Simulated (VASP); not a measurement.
# BaAlGe (P-6m2) in VASP: further runs

Runs on BaAlGe. Level: PBEsol. Tasks: single point.

Program: VASP 6.6.1. These are calculated values, not measurements. Logs are shortened: lines on timing, memory, paths and dates and some standing lists are left out, and cuts for length are marked.

### 1 The cell of the first run

Symmetry: P-6m2, No. 187, hexagonal system. The conventional cell has a = 4.261 Å, b = 4.261 Å, c = 4.740 Å, α = 90.00°, β = 90.00°, γ = 120.00°. Within 4.5 Å of Ba (site symmetry -6m2) lie 6 Al at 3.42 Å and 6 Ge at 3.42 Å and 6 Ba at 4.26 Å. Within 3.2 Å of Al (site symmetry -6m2) lie 3 Ge at 2.46 Å. Within 3.2 Å of Ge (site symmetry -6m2) lie 3 Al at 2.46 Å.

### 2 Single point, PBEsol (Sr replaced by Ba, lengths x 1.028, strained)

The input, INCAR:

```
SYSTEM = BaAlGe
PREC     = Accurate       ! precision mode
ENCUT    = 520            ! plane-wave cutoff, eV
EDIFF    = 1E-6           ! SCF threshold, eV
ISMEAR   = 0              ! smearing method
SIGMA    = 0.1            ! smearing width, eV
LREAL    = .FALSE.        ! projectors in reciprocal space
LASPH    = .TRUE.         ! aspherical terms in the spheres
NELM     = 100            ! most SCF steps
ALGO     = Normal         ! electronic algorithm
ISIF     = 2              ! what is computed and relaxed
LWAVE    = .FALSE.        ! write WAVECAR
LCHARG   = .TRUE.         ! write CHGCAR
GGA      = PS             ! functional
LELF     = .TRUE.         ! ELF
LVHAR    = .TRUE.       
NBANDS   = 20             ! bands
```

The input, KPOINTS:

```
regular mesh
0
G
  12 12 10
  0 0 0
```

The input, POSCAR:

```
BaAlGe
1.0
    4.2610057921      0.0000000000      0.0000000000
   -2.1305028961      3.6901392616      0.0000000000
    0.0000000000      0.0000000000      4.7395202833
Ba Al Ge
1 1 1
Direct
    0.0000000000      0.0000000000      0.0000000000
    0.6666666700      0.3333333300      0.5000000000
    0.3333333300      0.6666666700      0.5000000000
```

Potentials or basis: VASP PAW PBE potentials, release 64 (Ba_sv, Al, Ge_d).

Launch:

```sh
$ cat potpaw_PBE.64/Ba_sv/POTCAR potpaw_PBE.64/Al/POTCAR potpaw_PBE.64/Ge_d/POTCAR > POTCAR
$ mpirun -np 1 vasp_std > vasp.out
```

OUTCAR:

```text
SYSTEM = BaAlGe
   PREC = Accurate
   ENCUT = 520
   EDIFF = 1E-6
   ISMEAR = 0
   LREAL = .FALSE.
   LASPH = .TRUE.
   NELM = 100
   ISIF = 2
   GGA = PS

 ion  position               nearest neighbor table
   1  0.000  0.000  0.000-   2 3.42   3 3.42   2 3.42   3 3.42   3 3.42   3 3.42   2 3.42   2 3.42
                             2 3.42   2 3.42   3 3.42   3 3.42
   2  0.667  0.333  0.500-   3 2.46   3 2.46   3 2.46   1 3.42   1 3.42   1 3.42   1 3.42   1 3.42
                             1 3.42
   3  0.333  0.667  0.500-   2 2.46   2 2.46   2 2.46   1 3.42   1 3.42   1 3.42   1 3.42   1 3.42
                             1 3.42

  LATTYP: Found a hexagonal cell.
 ALAT       =     4.2610057921
 C/A-ratio  =     1.1123008310

  Lattice vectors:

 A1 = (   4.2610057921,   0.0000000000,   0.0000000000)
 A2 = (  -2.1305028961,   3.6901392616,   0.0000000000)
 A3 = (   0.0000000000,   0.0000000000,   4.7395202833)

Analysis of symmetry for initial positions (statically):
=====================================================================
 Subroutine PRICEL returns:
 Original cell was already a primitive cell.

 Routine SETGRP: Setting up the symmetry group for a
 hexagonal supercell.

 Subroutine GETGRP returns: Found 12 space group operations
 (whereof 12 operations were pure point group operations)
 out of a pool of 24 trial point group operations.

The static configuration has the point symmetry D_3h.

Analysis of symmetry for dynamics (positions and initial velocities):
=====================================================================
 Subroutine PRICEL returns:
 Original cell was already a primitive cell.

 Routine SETGRP: Setting up the symmetry group for a
 hexagonal supercell.

 Subroutine GETGRP returns: Found 12 space group operations
 (whereof 12 operations were pure point group operations)
 out of a pool of 24 trial point group operations.

The dynamic configuration has the point symmetry D_3h.

 Subroutine INISYM returns: Found 12 space group operations
 (whereof 12 operations are pure point group operations),
 and found     1 'primitive' translations

----------------------------------------------------------------------------------------

                                     Primitive cell

  volume of cell :      74.5228
[... 86 lines left out ...]
   LNONCOLLINEAR =      F non collinear calculations
   LSORBIT =      F    spin-orbit coupling
   LASPH  =      T    aspherical Exc in radial PAW
   ENCUT  =  520.0 eV  38.22 Ry    6.18 a.u.   7.92  7.92  8.81*2*pi/ulx,y,z
   NELM   =    100;   NELMIN=  2; NELMDL= -5     # of ELM steps
   EDIFF  = 0.1E-05   stopping-criterion for ELM
   LREAL  =      F    real-space projection
   EDIFFG = 0.1E-04   stopping-criterion for IOM
   NSW    =      0    number of steps for IOM
   IBRION =     -1    ionic relax: 0-MD 1-quasi-New 2-CG
   NFREE  =      0    steps in history (QN), initial steepest desc. (CG)
   ISIF   =      2    stress and relaxation
   ISYM   =      2    0-nonsym 1-usesym 2-fastsym
   POTIM  = 0.5000    time-step for ionic-motion
   TEBEG  =    0.0;   TEEND  =   0.0 temperature during run
   PSTRESS=    0.0 pullay stress
   NELECT =      27.0000    total number of electrons
   NUPDOWN=      -1.0000    fix difference up-down
   EMIN   =  10.00;   EMAX   =-10.00  energy-range for DOS
   EFERMI =   0.00;   METHOD = LEGACY
   ISMEAR =     0;   SIGMA  =   0.10  broadening in eV -4-tet -1-fermi 0-gaus
   EFERMI_NEDOS =   21; number of points for ismear=-14 and -15
   IALGO  =     38    algorithm
   IMIX   =      4    mixing-type and parameters
     AMIX     =   0.40;   BMIX     =  1.00
     AMIX_MAG =   1.60;   BMIX_MAG =  1.00
  volume/ion in A,a.u.               =      24.84       167.63
  Fermi-wavevector in a.u.,A,eV,Ry     =   1.167077  2.205457 18.532083  1.362070
  Thomas-Fermi vector in A             =   2.303582
   LORBIT       =      0    0 simple, 1 ext, 2 COOP (PROOUT), +10 PAW based schemes
   GGA     = PS    functional components
   LHFCALC =     F    Hartree Fock is set to
   AEXX    =    0.0000 exact exchange contribution
   IVDW    =     0    specifies the selected vdW correction
   LEPSILON=     F    determine dielectric tensor
   LRPA    =     F    only Hartree local field effects (RPA)
 non-spin polarized calculation
 Gauss-broadening in eV      SIGMA  =   0.10
  energy-cutoff  :      520.00
  volume of cell :       74.52
 maximum number of plane-waves:      2040
 NGX is ok and might be reduce to    32
   NGX = 15   NGY = 15   NGZ = 17

 number of electron      27.0000000 magnetization

 Free energy of the ion-electron system (eV)
  ---------------------------------------------------
  ext. energy  EPLUGINS =         0.00000000
  ---------------------------------------------------
  free energy    TOTEN  =       -12.48221687 eV

  energy without entropy =      -12.47457363  energy(sigma->0) =      -12.47839525

 E-fermi :   4.7085     XC(G=0):  -9.9447

 val. band max:        4.6906157490   @ k =   0.2500   0.0000   0.0000
 cond. band min:       4.7092956008   @ k =   0.2500   0.1667   0.3000
 fundamental gap:      0.0186798519
 Fermi energy:         4.7084795814

 k-point     1 :       0.0000    0.0000    0.0000
  band No.  band energies     occupation
      1     -22.5895      2.00000
      2     -19.2979      2.00000
      3     -19.2979      2.00000
      4     -19.2590      2.00000
      5     -19.2540      2.00000
      6     -19.2540      2.00000
[... 541 lines left out ...]
     19       9.3610      0.00000
     20      10.6395      0.00000

 [... further k-points ...]

------------------------ aborting loop because EDIFF is reached ----------------------------------------

  FORCE on cell =-STRESS in cart. coord.  units (eV):
  Direction    XX          YY          ZZ          XY          YZ          ZX
  --------------------------------------------------------------------------------------
  -------------------------------------------------------------------------------------
  Total        2.5857125      2.5857125      3.3577363     -0.0000000      0.0000000      0.0000000
  in kB       55.5906250     55.5906250     72.1884800     -0.0000000      0.0000000      0.0000000
  external PRESSURE =      61.1232433 kB  Pullay stress =       0.0000000 kB

 VOLUME and BASIS-vectors are now :
 -----------------------------------------------------------------------------
  energy-cutoff  :      520.00
  volume of cell :       74.52
      direct lattice vectors                 reciprocal lattice vectors
     4.261005792  0.000000000  0.000000000     0.234686374  0.135496241  0.000000000
    -2.130502896  3.690139262  0.000000000     0.000000000  0.270992483  0.000000000
     0.000000000  0.000000000  4.739520283     0.000000000  0.000000000  0.210991818

 POSITION                                       TOTAL-FORCE (eV/Angst)
 -----------------------------------------------------------------------------------
      0.00000      0.00000      0.00000        -0.000000      0.000000      0.000000
      2.13050      1.23005      2.36976         0.000000      0.000000      0.000000
     -0.00000      2.46009      2.36976        -0.000000      0.000000      0.000000
 -----------------------------------------------------------------------------------
    total drift:                                0.000016     -0.000009     -0.000000

  FREE ENERGIE OF THE ION-ELECTRON SYSTEM (eV)
  ---------------------------------------------------
  free  energy   TOTEN  =       -12.4822168722 eV

  energy  without entropy=      -12.4745736349  energy(sigma->0) =      -12.47839525
```

OSZICAR:

```text
N       E                     dE             d eps       ncg     rms          rms(c)
DAV:   1     0.207035826211E+03    0.20704E+03   -0.12781E+04  5444   0.227E+03
DAV:   2     0.122275182495E+02   -0.19481E+03   -0.18686E+03  5032   0.569E+02
DAV:   3    -0.116828103954E+02   -0.23910E+02   -0.23604E+02  5336   0.121E+02
DAV:   4    -0.126333518310E+02   -0.95054E+00   -0.94863E+00  5972   0.248E+01
DAV:   5    -0.126622624973E+02   -0.28911E-01   -0.28904E-01  6200   0.435E+00    0.548E+00
DAV:   6    -0.125295329966E+02    0.13273E+00   -0.13575E-01  6444   0.244E+00    0.324E+00
DAV:   7    -0.124834197632E+02    0.46113E-01   -0.11937E-01  5600   0.279E+00    0.439E-01
DAV:   8    -0.124822053364E+02    0.12144E-02   -0.15309E-02  5748   0.684E-01    0.875E-02
DAV:   9    -0.124822118145E+02   -0.64781E-05   -0.68243E-04  5720   0.198E-01    0.623E-02
DAV:  10    -0.124822169272E+02   -0.51128E-05   -0.50827E-05  6236   0.677E-02    0.268E-02
DAV:  11    -0.124822173994E+02   -0.47220E-06   -0.10481E-05  6072   0.331E-02    0.689E-03
DAV:  12    -0.124822168722E+02    0.52728E-06   -0.16916E-06  4336   0.716E-03
   1 F= -.12482217E+02 E0= -.12478395E+02  d E =-.764324E-02
```

It took 100 s on 1 thread of Intel Xeon Platinum 8375C at 2.90GHz (Ice Lake), shared host; peak memory 0.33 GiB.

Results:

- Free energy: -12.4822 eV
- Pressure: 6.1 GPa
- Band gap on the k mesh: zero (an odd number of electrons rules out a gap without spin polarisation)

Caveat: the cell differs from its parent crystal (Sr replaced by Ba, lengths x 1.028, strained); the cell stands under pressure; the PAW data sets were made with another functional, which shifts forces and pressure a little; spin-orbit coupling is left out, which moves the levels of the heavy elements.

### 3 Single point, PBEsol (Sr replaced by Ba, lengths x 1.028, strained)

The input, INCAR:

```
PREC = Accurate
ENCUT = 520
EDIFF = 1E-6
ISMEAR = 0
SIGMA = 0.1
LREAL = F
LASPH = T
NELM = 100
ALGO = Normal
ISIF = 2
LWAVE = F
LCHARG = T
GGA = PS
LELF = T
LVHAR = T
NBANDS = 20
```

The input, KPOINTS:

```
Automatic mesh
0
Gamma
  6 6 4
```

POSCAR is that of step 2.

Potentials or basis: VASP PAW PBE potentials, release 64 (Ba_sv, Al, Ge_d).

Launch:

```sh
$ cat potpaw_PBE.64/Ba_sv/POTCAR potpaw_PBE.64/Al/POTCAR potpaw_PBE.64/Ge_d/POTCAR > POTCAR
$ mpirun -np 1 vasp_std > vasp.out
```

Run time: 23 s. Hardware: 1 thread of Intel Xeon Platinum 8375C at 2.90GHz (Ice Lake), shared host; peak memory 0.2 GiB.

It converged, with:

```yaml
Free_energy: -12.4923 eV
Pressure: 6.0 GPa
Band_gap_on_the_k_mesh: zero (an odd number of electrons rules out a gap without spin polarisation)
```

Stress tensor (GPa, compression positive):
```
5.28 0.00 0.00
0.00 5.28 0.00
0.00 0.00 7.35
```

Levels at points of the mesh, in eV from the Fermi level:
```csv
k point,band 10,band 11,band 12,band 13,band 14,band 15,band 16,band 17,band 18,band 19
"(0.00, 0.00, 0.00)",-9.98,-1.22,-1.22,-0.79,-0.27,0.58,3.13,3.13,4.33,4.33
"(0.50, 0.00, 0.00)",-8.17,-5.65,-1.70,-1.57,-0.64,1.96,3.11,3.24,4.63,5.61
"(0.00, 0.00, 0.50)",-8.64,-3.47,-0.79,-0.79,1.19,1.41,1.41,2.39,2.39,3.10
"(0.50, 0.00, 0.50)",-8.63,-5.06,-2.47,-1.45,-0.13,1.48,4.32,5.55,6.07,6.17
```

Caveat: the cell differs from its parent crystal (Sr replaced by Ba, lengths x 1.028, strained); the cell stands under pressure; the PAW data sets were made with another functional, which shifts forces and pressure a little; spin-orbit coupling is left out, which moves the levels of the heavy elements.
